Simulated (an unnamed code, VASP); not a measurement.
# Cross-check of TiO2 (Anatase) between VASP and the unnamed code, part 2 of 2

Aim: how closely do two programs agree when they are given the same cell, functional and k mesh? The cell is taken from a series of runs on this material, whose earlier steps may have relaxed, scaled, displaced or heated it; both programs get it as it stands. Other levels of theory on this material are compared in a session of their own.

VASP 6.6.1 and the unnamed code.

So far: The structure; VASP: relaxation of cell and atoms, PBEsol.

**3. The unnamed code: relaxation of cell and atoms, PBEsol**

Level of this step: the unnamed code beside VASP: Kohn-Sham DFT, plane waves, PBEsol (unnamed code).

The unnamed code runs on its PAW soft_1 files.

The same cell, functional and mesh now go to the unnamed code, which takes its cutoff from its data sets.

input.yaml reads:

```yaml
crystal:
  lattice:
    - [-1.8852158995, 1.8852158995, 4.7758836855]
    - [1.8852158995, -1.8852158995, 4.7758836855]
    - [1.8852158995, 1.8852158995, -4.7758836855]
  atoms:
    - { symbol: O, position: [0.2075189958, 0.2075189958, 0.0] }
    - { symbol: O, position: [0.9575189958, 0.4575189958, 0.5] }
    - { symbol: O, position: [0.5424810042, 0.0424810042, 0.5] }
    - { symbol: O, position: [0.7924810042, 0.7924810042, 0.0] }
    - { symbol: Ti, position: [0.0, 0.0, 0.0] }
    - { symbol: Ti, position: [0.75, 0.25, 0.5] }
kpoints:
  mp_grid: { grid: [12, 12, 12] }
hamiltonian:
  xc: pbesol
  pseudopotentials: { kind: paw, paw: { folder: soft_1 }, xc_functional: pbe }
scf:
  occupations: { method: fixed }
output:
  forces: true
  stress: true
  eigenvalues: true
  write_density: true
  write_potential: true
  elf: true
  volumetric_format: npy
relax:
  adjacent_minimum: "off"
  f_tol: 0.001
  max_steps: 60
  cell: { stress_tol: 0.01 }
```

Launch:

```sh
> dft run input.yaml --threads 8 --pin off --max-ram 16384MiB --backend cpu --events-out ev --progress --plain --runs-dir out
```

Numbers of over 12 decimals in the logs are rounded to 6 here.

The log of the run:

```text
Engine: dft, aarch64-unknown-linux-gnu
Pseudopotentials: kind: paw
Pseudopotential: O, paw, valence charge 6, recommended cutoff 420 eV (normal), soft_1/O.paw
Pseudopotential: Ti, paw, valence charge 12, recommended cutoff 420 eV (normal), soft_1/Ti.paw
Functional definition: PBEsol
  exchange = pbesol_x
  correlation = pbesol_c
Crystal: 6 atoms, lattice volume = 67.895 Å³
Basis set: ecut = 420 eV, 1315 PW (Γ), exchange–correlation on 80×80×80 points (8 copies of the dense FFT grid, shifted against one another)
Bands: 30, of which v1, the nominal top of the filled ones, is band 24 counted from 1 (23 counted from 0)
Symmetry: 16 space group operations
Space group: I41/amd (ITA 141), of the structure as read, at distance tolerance 4.1e-5 Å
k-points: 163 of 1728
Non-local potential: O, projectors of the file, l = 0: 2, l = 1: 2, l = 2: 1
Non-local potential: Ti, projectors of the file, l = 0: 3, l = 1: 2, l = 2: 3, l = 3: 1
PAW form: soft (Blöchl's): semilocal exchange-correlation on the pseudo side does not see the compensation charge
PAW frozen core: O, regenerated for the run's functional, and the local potential with it (the file was generated under x = pbe(κ = 0.804, μ = 0.219515), c = pbe(β = 0.066725))
PAW frozen core: Ti, regenerated for the run's functional, and the local potential with it (the file was generated under x = pbe(κ = 0.804, μ = 0.219515), c = pbe(β = 0.066725))
PAW one-centre angular grid: O, 110 points (default); XC on 64 Gauss nodes
PAW one-centre angular grid: Ti, 590 points (default); XC on 64 Gauss nodes
Initial density: superposition of atomic densities (chi_scale 0.1, normalization cell, long waves kept (reshape's long-wave potential 0.00 eV rms))
Initial wavefunctions: pseudopotential atomic-orbital guess
Functional: x = pbesol(κ = 0.804, μ = 0.123457), c = pbesol(β = 0.046)
SCF iter   1: F=—  HF=-7200.092771 eV  |F-HF|=—  |Δ(HF+E_count)|=         —  Δρ=5.44e-2  dr2=2.17e0  ethr=3.10e-3  ⟨swp⟩=3.6  Hψ=15862  notcnv=0  defer=298
preconditioner: auto → none  [insulator: Δε(μ)=2.206 eV  Ē_g=9.797 eV  n_scr=14 (ndim 8)  ℏωp=25.5 eV  f_vac=0.000  ε∞_Penn≈7.8]
SCF iter   2: F=—  HF=-7199.821725 eV  |F-HF|=—  |Δ(HF+E_count)|=   2.71e-1  Δρ=4.33e-2  dr2=8.66e-1  ethr=3.10e-3  ⟨swp⟩=2.0  Hψ=9401  notcnv=0  defer=278
SCF iter   3: F=—  HF=-7199.902558 eV  |F-HF|=—  |Δ(HF+E_count)|=   8.08e-2  Δρ=3.63e-2  dr2=9.84e-1  ethr=1.81e-3  ⟨swp⟩=2.4  Hψ=8033  notcnv=0  defer=410
SCF iter   4: F=—  HF=-7199.745265 eV  |F-HF|=—  |Δ(HF+E_count)|=   1.57e-1  Δρ=6.82e-3  dr2=1.69e-2  ethr=1.81e-3  ⟨swp⟩=2.2  Hψ=7399  notcnv=0  defer=271
SCF iter   5: F=—  HF=-7199.753076 eV  |F-HF|=—  |Δ(HF+E_count)|=   7.81e-3  Δρ=2.22e-3  dr2=2.82e-3  ethr=3.53e-5  ⟨swp⟩=2.6  Hψ=8723  notcnv=0  defer=618
SCF iter   6: F=—  HF=-7199.752732 eV  |F-HF|=—  |Δ(HF+E_count)|=   3.44e-4  Δρ=7.65e-4  dr2=4.20e-4  ethr=5.88e-6  ⟨swp⟩=2.9  Hψ=8723  notcnv=0  defer=647
SCF iter   7: F=—  HF=-7199.752657 eV  |F-HF|=—  |Δ(HF+E_count)|=   7.47e-5  Δρ=2.05e-4  dr2=3.00e-5  ethr=8.75e-7  ⟨swp⟩=2.0  Hψ=6862  notcnv=0  defer=651
SCF iter   8: F=—  HF=-7199.752628 eV  |F-HF|=—  |Δ(HF+E_count)|=   2.94e-5  Δρ=3.69e-5  dr2=9.74e-7  ethr=6.25e-8  ⟨swp⟩=2.1  Hψ=6188  notcnv=0  defer=266
SCF iter   9: F=-7199.752628 eV  HF=-7199.752628 eV  |F-HF|=2.63e-10  |Δ(HF+E_count)|=   1.39e-7  Δρ=1.24e-6  dr2=8.85e-10  ethr=2.08e-10  ⟨swp⟩=12.0  Hψ=35334  notcnv=0
SCF 1 converged in 9 iterations: F = -7199.752628 eV  dr2 = 8.85e-10
  greatest PAW one-centre occupation: 0.998 electrons in one spin orbital (limit 2), on the Ti atom at site 5 (counted from 0), in its partial waves of l = 0
relax step   1: F+E_penalty+E_count = -7199.75262782 eV  Δ(F+E_penalty+E_count) = +0.000e0 eV  max|allowed force component| = 7.768e-5 eV/Å  Δτ_max = 0.0000 Å  P = -0.016 GPa  Ω = 67.895 Å³  (9 SCF iters, dr2 threshold 1.00e-7 eV, accepted)
[...]
relax step   3: F+E_penalty+E_count = -7199.75261038 eV  Δ(F+E_penalty+E_count) = +2.253e-5 eV  max|allowed force component| = 6.936e-4 eV/Å  Δτ_max = 0.0004 Å  P = -0.017 GPa  Ω = 67.902 Å³  energy of the carried Pulay correction = -2.211e-5 eV  (5 SCF iters, dr2 threshold 1.82e-9 eV, accepted)
[...]
relax step   4: F+E_penalty+E_count = -7199.75263443 eV  Δ(F+E_penalty+E_count) = -2.404e-5 eV  max|allowed force component| = 2.776e-4 eV/Å  Δτ_max = 0.0000 Å  P = +0.011 GPa  Ω = 67.893 Å³  energy of the carried Pulay correction = +1.695e-6 eV  (5 SCF iters, dr2 threshold 1.52e-9 eV, accepted)
[...]
relax step   5: F+E_penalty+E_count = -7199.75262604 eV  Δ(F+E_penalty+E_count) = +8.387e-6 eV  max|allowed force component| = 3.144e-7 eV/Å  Δτ_max = 0.0000 Å  P = +0.000 GPa  Ω = 67.896 Å³  energy of the carried Pulay correction = -6.817e-6 eV  (5 SCF iters, dr2 threshold 3.50e-10 eV, accepted)
[...]
relax step   6: F+E_penalty+E_count = -7199.75261460 eV  Δ(F+E_penalty+E_count) = +1.144e-5 eV  max|allowed force component| = 8.769e-6 eV/Å  Δτ_max = 0.0000 Å  P = +0.000 GPa  Ω = 67.896 Å³  stress off target by 2.49e-3 GPa  SCF on the basis re-selected at this cell (its energy is not comparable with the rows above)  (6 SCF iters)
basis re-selected at this cell: Δ(F+E_penalty+E_count) = +1.144e-5 eV, ΔP = +0.000 GPa vs the last step (what re-selecting the basis moved, of the pressure what is left beyond the Pulay correction that the steps carried, after the strain that the cell walked since its last selection, with what the two solves' SCF thresholds leave and, on support functions, any second-order correction that the steps lacked; it is no m [...]
SCF converged after 6 iterations
Free energy (F): -7199.752615 eV
Harris-Foulkes:  -7199.752615 eV  (|F-HF|=1.82e-12)
Internal energy: -7199.752615 eV  (E = F + TS)
E sigma→0 (E₀):  -7199.752615 eV
Fermi energy:    7.181369 eV
--- Per-component energies (eV) ---
  E_band       = -459.179066
  E_kinetic    = 1230.558460
  E_local      = -3671.018128  (includes V_loc(G=0)·N_el)
  E_nonlocal   = 327.223146
  E_hartree    = 1410.483802
  E_xc         = -514.600589
  E_vxc        = -654.589488  (∫ρ·V_xc dr)
  E_paw        = -2657.340940  (= ΣΔE_a)
  E_vpaw       = -512.323567  (= ΣTr[D̂ρ^β])
  E_aug_tail   = 0.002904  (compensation charges beyond the density's cutoff)
  E_ewald      = -3325.481190
  E_core_change = 0.419921  (= ΣΔE_core)
  E_smearing   = -0.000000  (= −TS)
  E_closure    = -0.000000  (closes the sum)
  Σ components = -7199.752615   (vs F -7199.752615, Δ=0.00e0)
--- Forces (eV/Å), atoms counted from 1 ---
  atom   1  O     -0.00000000    -0.00000000     0.00000877
  atom   2  O     -0.00000000     0.00000000     0.00000877
  atom   3  O      0.00000000    -0.00000000    -0.00000877
  atom   4  O     -0.00000000     0.00000000    -0.00000877
  atom   5  Ti    -0.00000000     0.00000000     0.00000000
  atom   6  Ti    -0.00000000     0.00000000     0.00000000
  max |Σ_I F_I| component: 3.56e-18 eV/Å
--- Stress (GPa, compression-positive) ---
       -0.000970       0.000000       0.000000
        0.000000      -0.000970       0.000000
        0.000000       0.000000       0.002490
  P = ⅓ Tr σ = 0.0002 GPa (0.002 kbar)
--- Band table (eV; the first three rows and the last of 163) ---
  k-point 0: bands = [... 20 lower, 6.4120, 6.4120, 6.7145, 6.7145, 9.2967, 10.0452, 11.2478, 11.2478, ... 2 higher]
  k-point 1: bands = [... 20 lower, 6.2668, 6.3556, 6.4224, 6.8141, 9.6198, 10.0941, 10.9224, 11.0964, ... 2 higher]
  k-point 2: bands = [... 20 lower, 5.8385, 5.9917, 6.5261, 6.9390, 10.1434, 10.2717, 10.4794, 10.9218, ... 2 higher]
  k-point 162: bands = [... 20 lower, 5.9172, 5.9172, 7.0751, 7.0751, 9.6575, 9.6575, 11.0016, 11.0016, ... 2 higher]
--- Relaxed structure (5 steps of the walk, 5 accepted, 1 SCFs on fresh bases) ---
  F+E_penalty+E_count = -7199.75261460 eV   max|allowed force component| = 8.769e-6 eV/Å   (the final SCF, on the basis selected at the relaxed cell)
  cell:  # Å, volume = 67.8965 Å³
    - [-1.884860, 1.884860, 4.777813]
    - [1.884860, -1.884860, 4.777813]
    - [1.884860, 1.884860, -4.777813]
  atoms:
    - { symbol: O, position: [0.207468, 0.207468, 0] }
    - { symbol: O, position: [0.957468, 0.457468, 0.5] }
    - { symbol: O, position: [0.542532, 0.042532, 0.500000] }
    - { symbol: O, position: [0.792532, 0.792532, 0] }
    - { symbol: Ti, position: [0, 0, 0] }
    - { symbol: Ti, position: [0.75, 0.250000, 0.5] }
```

Run time: 34 s. Hardware: 8 threads of Arm Neoverse N1, shared host; peak memory 0.65 GiB.

**4. Differences**

Known differences besides the potentials themselves: fixed occupations in the unnamed code, narrow Gaussian smearing in VASP; the cutoff is 420 eV in the unnamed code and 600 eV in VASP; the unnamed code makes its cores anew for this functional, VASP keeps those of its PBE data sets; the unnamed code adds a Pulay correction to the stress that steers its cell, VASP none. Total energies have different zeros and are not compared.

Compared:

```tsv
quantity	unnamed code	VASP	difference
volume (Å³)	67.90	68.02	-0.17 %
edge a after relaxation, in the typed setting (Å)	5.471	5.473	-0.04 %
```

**5. Outcome**

```
difference in volume (relaxation of cell and atoms, PBEsol) : -0.17 %
```

**Reading.** The difference in volume is -0.17 % (relaxation of cell and atoms, PBEsol), within the 1.2 % picked in this series as the mark of a large difference, as far as the stopping tolerances let one tell. 8 further pairs of this series are not shown here. How closely two codes agree says nothing of how well the functional describes the real material.

[Lines on the potential files, build, host, timing and source positions are cut from VASP's logs without a mark.]

[Logs are printed without paths, hosts, clocks, repeated set-up lines and the standing remarks that a program may print on its own settings, such as how far it seeks lower states.]

[Hosts, paths, dates, database ids (printed as entryN), source tags and the programs' standing remarks are cut or masked in the printed files.]

[VASP runs that did not converge can be left out without a line of their own.]
